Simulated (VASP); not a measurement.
# AgAsS (Pnma) in VASP: single point with PBEsol

Aim: the single point of AgAsS with PBEsol.

Everything below comes from runs of VASP 6.6.1. Logs are shortened: lines on timing, memory, paths and dates and some standing lists are left out, and cuts for length are marked.

### 1 The cell of the first run

The structure is orthorhombic, space group Pnma (No. 62). The conventional cell has a = 12.120 Å, b = 3.969 Å, c = 6.083 Å, α = 90.00°, β = 90.00°, γ = 90.00°. Ag (site symmetry m) has 3 S at 2.55 to 2.57 Å and 1 As at 2.63 Å within 3.4 Å. As (site symmetry m) has 1 S at 2.25 Å and 2 As at 2.59 Å and 1 Ag at 2.63 Å within 3.0 Å. S (site symmetry m) has 1 As at 2.25 Å and 3 Ag at 2.55 to 2.57 Å within 3.0 Å.

### 2 Single point, PBEsol

The input, INCAR:

```
PREC = Accurate
ENCUT = 500
EDIFF = 1E-6
ISMEAR = 0
SIGMA = 0.1
LREAL = False
LASPH = True
NELM = 120
ALGO = Normal
ISIF = 2
LWAVE = False
LCHARG = False
GGA = PS
NBANDS = 56
GGA_COMPAT = False
```

The input, KPOINTS:

```
Automatic mesh
0
Gamma
  2 4 4
```

The input, POSCAR:

```
AgAsS
1.0
   12.1203390000      0.0000000000      0.0000000000
    0.0000000000      3.9689710000      0.0000000000
    0.0000000000      0.0000000000      6.0832060000
Ag As S
4 4 4
Direct
    0.8315430000      0.2500000000      0.9340930000
    0.3315430000      0.2500000000      0.5659070000
    0.6684570000      0.7500000000      0.4340930000
    0.1684570000      0.7500000000      0.0659070000
    0.4888320000      0.2500000000      0.8646480000
    0.9888320000      0.2500000000      0.6353520000
    0.0111680000      0.7500000000      0.3646480000
    0.5111680000      0.7500000000      0.1353520000
    0.1558300000      0.2500000000      0.7973480000
    0.6558300000      0.2500000000      0.7026520000
    0.3441700000      0.7500000000      0.2973480000
    0.8441700000      0.7500000000      0.2026520000
```

Potentials or basis: VASP PAW PBE potentials, release 64 (Ag, As, S).

Launch:

```bash
cat potpaw_PBE.64/Ag/POTCAR potpaw_PBE.64/As/POTCAR potpaw_PBE.64/S/POTCAR > POTCAR
mpirun -np 1 vasp_std > vasp.out
```

OUTCAR:

```text
PREC = Accurate
   ENCUT = 500
   EDIFF = 1E-6
   ISMEAR = 0
   LREAL = False
   LASPH = True
   NELM = 120
   ISIF = 2
   GGA = PS

 ion  position               nearest neighbor table
   1  0.832  0.250  0.934-  10 2.55  12 2.57  12 2.57   6 2.63
   2  0.332  0.250  0.566-   9 2.55  11 2.57  11 2.57   5 2.63
   3  0.668  0.750  0.434-  12 2.55  10 2.57  10 2.57   8 2.63
   4  0.168  0.750  0.066-  11 2.55   9 2.57   9 2.57   7 2.63
   5  0.489  0.250  0.865-  10 2.25   8 2.59   8 2.59   2 2.63
   6  0.989  0.250  0.635-   9 2.25   7 2.59   7 2.59   1 2.63
   7  0.011  0.750  0.365-  12 2.25   6 2.59   6 2.59   4 2.63
   8  0.511  0.750  0.135-  11 2.25   5 2.59   5 2.59   3 2.63
   9  0.156  0.250  0.797-   6 2.25   2 2.55   4 2.57   4 2.57
  10  0.656  0.250  0.703-   5 2.25   1 2.55   3 2.57   3 2.57
  11  0.344  0.750  0.297-   8 2.25   4 2.55   2 2.57   2 2.57
  12  0.844  0.750  0.203-   7 2.25   3 2.55   1 2.57   1 2.57

  LATTYP: Found a simple orthorhombic cell.
 ALAT       =     3.9689710000
 B/A-ratio  =     1.5326909670
 C/A-ratio  =     3.0537736355

  Lattice vectors:

 A1 = (   0.0000000000,   3.9689710000,   0.0000000000)
 A2 = (   0.0000000000,   0.0000000000,   6.0832060000)
 A3 = (  12.1203390000,   0.0000000000,   0.0000000000)

Analysis of symmetry for initial positions (statically):
=====================================================================
 Subroutine PRICEL returns:
 Original cell was already a primitive cell.

 Routine SETGRP: Setting up the symmetry group for a
 simple orthorhombic supercell.

 Subroutine GETGRP returns: Found  8 space group operations
 (whereof  2 operations were pure point group operations)
 out of a pool of  8 trial point group operations.

The static configuration has the point symmetry S_2 .
 The point group associated with its full space group is D_2h.

Analysis of symmetry for dynamics (positions and initial velocities):
=====================================================================
 Subroutine PRICEL returns:
 Original cell was already a primitive cell.

 Routine SETGRP: Setting up the symmetry group for a
 simple orthorhombic supercell.

 Subroutine GETGRP returns: Found  8 space group operations
 (whereof  2 operations were pure point group operations)
 out of a pool of  8 trial point group operations.

The dynamic configuration has the point symmetry S_2 .
 The point group associated with its full space group is D_2h.

 Subroutine INISYM returns: Found  8 space group operations
 (whereof  2 operations are pure point group operations),
 and found     1 'primitive' translations

----------------------------------------------------------------------------------------

                                     Primitive cell

  volume of cell :     292.6343

  direct lattice vectors                    reciprocal lattice vectors
    12.120339000  0.000000000  0.000000000     0.082505943  0.000000000  0.000000000
     0.000000000  3.968971000  0.000000000     0.000000000  0.251954474  0.000000000
     0.000000000  0.000000000  6.083206000     0.000000000  0.000000000  0.164387003

  length of vectors
    12.120339000  3.968971000  6.083206000     0.082505943  0.251954474  0.164387003

  position of ions in fractional coordinates (direct lattice)
     0.831543000  0.250000000  0.934093000
     0.331543000  0.250000000  0.565907000
     0.668457000  0.750000000  0.434093000
     0.168457000  0.750000000  0.065907000
     0.488832000  0.250000000  0.864648000
     0.988832000  0.250000000  0.635352000
     0.011168000  0.750000000  0.364648000
     0.511168000  0.750000000  0.135352000
     0.155830000  0.250000000  0.797348000
     0.655830000  0.250000000  0.702652000
     0.344170000  0.750000000  0.297348000
     0.844170000  0.750000000  0.202652000

  ion indices of the primitive-cell ions
   primitive index   ion index
                 1           1
                 2           2
                 3           3
                 4           4
                 5           5
                 6           6
                 7           7
                 8           8
                 9           9
                10          10
                11          11
                12          12

----------------------------------------------------------------------------------------

 KPOINTS: Automatic mesh

Automatic generation of k-mesh.
 Grid dimensions read from file:
 generate k-points for:    2    4    4

 Generating k-lattice:

  Cartesian coordinates                     Fractional coordinates (reciprocal lattice)
     0.041252972  0.000000000  0.000000000     0.500000000  0.000000000  0.000000000
     0.000000000  0.062988618  0.000000000     0.000000000  0.250000000  0.000000000
     0.000000000  0.000000000  0.041096751     0.000000000  0.000000000  0.250000000

  Length of vectors
     0.041252972  0.062988618  0.041096751

  Shift w.r.t. Gamma in fractional coordinates (k-lattice)
     0.000000000  0.000000000  0.000000000

 Subroutine IBZKPT returns following result:
 ===========================================

 Found     18 irreducible k-points:

 Following reciprocal coordinates:
            Coordinates               Weight
  0.000000  0.000000  0.000000      1.000000
  0.500000  0.000000  0.000000      1.000000
  0.000000  0.250000  0.000000      2.000000
  0.500000  0.250000  0.000000      2.000000
  0.000000  0.500000  0.000000      1.000000
  0.500000  0.500000  0.000000      1.000000
[... 10 lines left out ...]
  0.000000  0.500000  0.500000      1.000000
  0.500000  0.500000  0.500000      1.000000
   k-points           NKPTS =     18   k-points in BZ     NKDIM =     18   number of bands    NBANDS=     56
   number of dos      NEDOS =    301   number of ions     NIONS =     12
   total plane-waves  NPLWV = 129600
   dimension x,y,z NGX =    90 NGY =   30 NGZ =   48
   dimension x,y,z NGXF=   180 NGYF=   60 NGZF=   96
   ions per type =               4   4   4
   NGX,Y,Z   is equivalent  to a cutoff of  12.34, 12.57, 13.12 a.u.
   NGXF,Y,Z  is equivalent  to a cutoff of  24.69, 25.13, 26.24 a.u.
 SYSTEM =  unknown system
   PREC   = accura    normal or accurate (medium, high low for compatibility)
   ISTART =      0    job   : 0-new  1-cont  2-samecut
   ICHARG =      2    charge: 1-file 2-atom 10-const
   ISPIN  =      1    spin polarized calculation?
   LNONCOLLINEAR =      F non collinear calculations
   LSORBIT =      F    spin-orbit coupling
   LASPH  =      T    aspherical Exc in radial PAW
   ENCUT  =  500.0 eV  36.75 Ry    6.06 a.u.  22.10  7.24 11.09*2*pi/ulx,y,z
   NELM   =    120;   NELMIN=  2; NELMDL= -5     # of ELM steps
   EDIFF  = 0.1E-05   stopping-criterion for ELM
   LREAL  =      F    real-space projection
   EDIFFG = 0.1E-04   stopping-criterion for IOM
   NSW    =      0    number of steps for IOM
   IBRION =     -1    ionic relax: 0-MD 1-quasi-New 2-CG
   NFREE  =      0    steps in history (QN), initial steepest desc. (CG)
   ISIF   =      2    stress and relaxation
   ISYM   =      2    0-nonsym 1-usesym 2-fastsym
   POTIM  = 0.5000    time-step for ionic-motion
   TEBEG  =    0.0;   TEEND  =   0.0 temperature during run
   PSTRESS=    0.0 pullay stress
   NELECT =      88.0000    total number of electrons
   NUPDOWN=      -1.0000    fix difference up-down
   EMIN   =  10.00;   EMAX   =-10.00  energy-range for DOS
   EFERMI =   0.00;   METHOD = LEGACY
   ISMEAR =     0;   SIGMA  =   0.10  broadening in eV -4-tet -1-fermi 0-gaus
   EFERMI_NEDOS =   21; number of points for ismear=-14 and -15
   IALGO  =     38    algorithm
   IMIX   =      4    mixing-type and parameters
     AMIX     =   0.40;   BMIX     =  1.00
     AMIX_MAG =   1.60;   BMIX_MAG =  1.00
  volume/ion in A,a.u.               =      24.39       164.57
  Fermi-wavevector in a.u.,A,eV,Ry     =   1.096800  2.072651 16.367394  1.202970
  Thomas-Fermi vector in A             =   2.233148
   LORBIT       =      0    0 simple, 1 ext, 2 COOP (PROOUT), +10 PAW based schemes
   GGA     = PS    functional components
   LHFCALC =     F    Hartree Fock is set to
   AEXX    =    0.0000 exact exchange contribution
   IVDW    =     0    specifies the selected vdW correction
   LEPSILON=     F    determine dielectric tensor
   LRPA    =     F    only Hartree local field effects (RPA)
 non-spin polarized calculation
 Gauss-broadening in eV      SIGMA  =   0.10
  energy-cutoff  :      500.00
  volume of cell :      292.63
 maximum number of plane-waves:      7468
 NGX is ok and might be reduce to    90
   NGX = 45   NGY = 15   NGZ = 23

 number of electron      88.0000021 magnetization

 Free energy of the ion-electron system (eV)
  ---------------------------------------------------
  ext. energy  EPLUGINS =         0.00000000
  ---------------------------------------------------
  free energy    TOTEN  =       -51.54786793 eV

  energy without entropy =      -51.54070510  energy(sigma->0) =      -51.54428651

 E-fermi :   3.9053     XC(G=0):  -9.3985

 val. band max:        3.7689751638   @ k =   0.0000   0.0000   0.0000
 cond. band min:       3.9350353944   @ k =   0.0000   0.0000   0.0000
 fundamental gap:      0.1660602306
 Fermi energy:         3.9053334158

 k-point     1 :       0.0000    0.0000    0.0000
  band No.  band energies     occupation
      1     -10.6714      2.00000
      2     -10.5373      2.00000
      3      -9.8119      2.00000
      4      -9.6722      2.00000
      5      -7.6576      2.00000
      6      -7.6397      2.00000
[... 1051 lines left out ...]
     55       8.4035      0.00000
     56       8.4035      0.00000

------------------------ aborting loop because EDIFF is reached ----------------------------------------

  FORCE on cell =-STRESS in cart. coord.  units (eV):
  Direction    XX          YY          ZZ          XY          YZ          ZX
  --------------------------------------------------------------------------------------
  -------------------------------------------------------------------------------------
  Total       -6.3156533     -5.0650951     -7.3119430      0.0000000      0.0000000      0.0000000
  in kB      -34.5783006    -27.7314752    -40.0330023      0.0000000      0.0000000      0.0000000
  external PRESSURE =     -34.1142594 kB  Pullay stress =       0.0000000 kB

 VOLUME and BASIS-vectors are now :
 -----------------------------------------------------------------------------
  energy-cutoff  :      500.00
  volume of cell :      292.63
      direct lattice vectors                 reciprocal lattice vectors
    12.120339000  0.000000000  0.000000000     0.082505943  0.000000000  0.000000000
     0.000000000  3.968971000  0.000000000     0.000000000  0.251954474  0.000000000
     0.000000000  0.000000000  6.083206000     0.000000000  0.000000000  0.164387003

 POSITION                                       TOTAL-FORCE (eV/Angst)
 -----------------------------------------------------------------------------------
     10.07858      0.99224      5.68228        -0.003090     -0.000000      0.068409
      4.01841      0.99224      3.44253        -0.003090      0.000000     -0.068409
      8.10193      2.97673      2.64068         0.003090     -0.000000      0.068409
      2.04176      2.97673      0.40093         0.003090     -0.000000     -0.068409
      5.92481      0.99224      5.25983        -0.040876     -0.000000      0.053857
     11.98498      0.99224      3.86498        -0.040876     -0.000000     -0.053857
      0.13536      2.97673      2.21823         0.040876     -0.000000      0.053857
      6.19553      2.97673      0.82337         0.040876      0.000000     -0.053857
      1.88871      0.99224      4.85043         0.118939     -0.000000      0.091007
      7.94888      0.99224      4.27438         0.118939     -0.000000     -0.091007
      4.17146      2.97673      1.80883        -0.118939      0.000000      0.091007
     10.23163      2.97673      1.23277        -0.118939      0.000000     -0.091007
 -----------------------------------------------------------------------------------
    total drift:                                0.000000      0.000000      0.000000

  FREE ENERGIE OF THE ION-ELECTRON SYSTEM (eV)
  ---------------------------------------------------
  free  energy   TOTEN  =       -51.5478679304 eV

  energy  without entropy=      -51.5407050988  energy(sigma->0) =      -51.54428651
```

It took 6.7 min on 1 thread of Intel Xeon (Emerald Rapids), shared host; peak memory 0.47 GiB.

What came out:

- Free energy: -51.5479 eV
- Pressure: -3.4 GPa
- Largest force: 0.150 eV/Å
- Band gap on the k mesh: 0.01 eV

Forces on the atoms (eV/Å):
```
Ag  -0.003  0.000  0.068
Ag  -0.003  0.000 -0.068
Ag   0.003  0.000  0.068
Ag   0.003  0.000 -0.068
As  -0.041  0.000  0.054
As  -0.041  0.000 -0.054
As   0.041  0.000  0.054
As   0.041  0.000 -0.054
S    0.119  0.000  0.091
S    0.119  0.000 -0.091
S   -0.119  0.000  0.091
S   -0.119  0.000 -0.091
```

Caveat: the cell stands under tension; the smearing spreads over this small gap; the PAW data sets were made with another functional, which shifts forces and pressure a little. A k mesh can miss the band edges.

The gap in the log of VASP goes by the Fermi energy; the results here count the filled bands.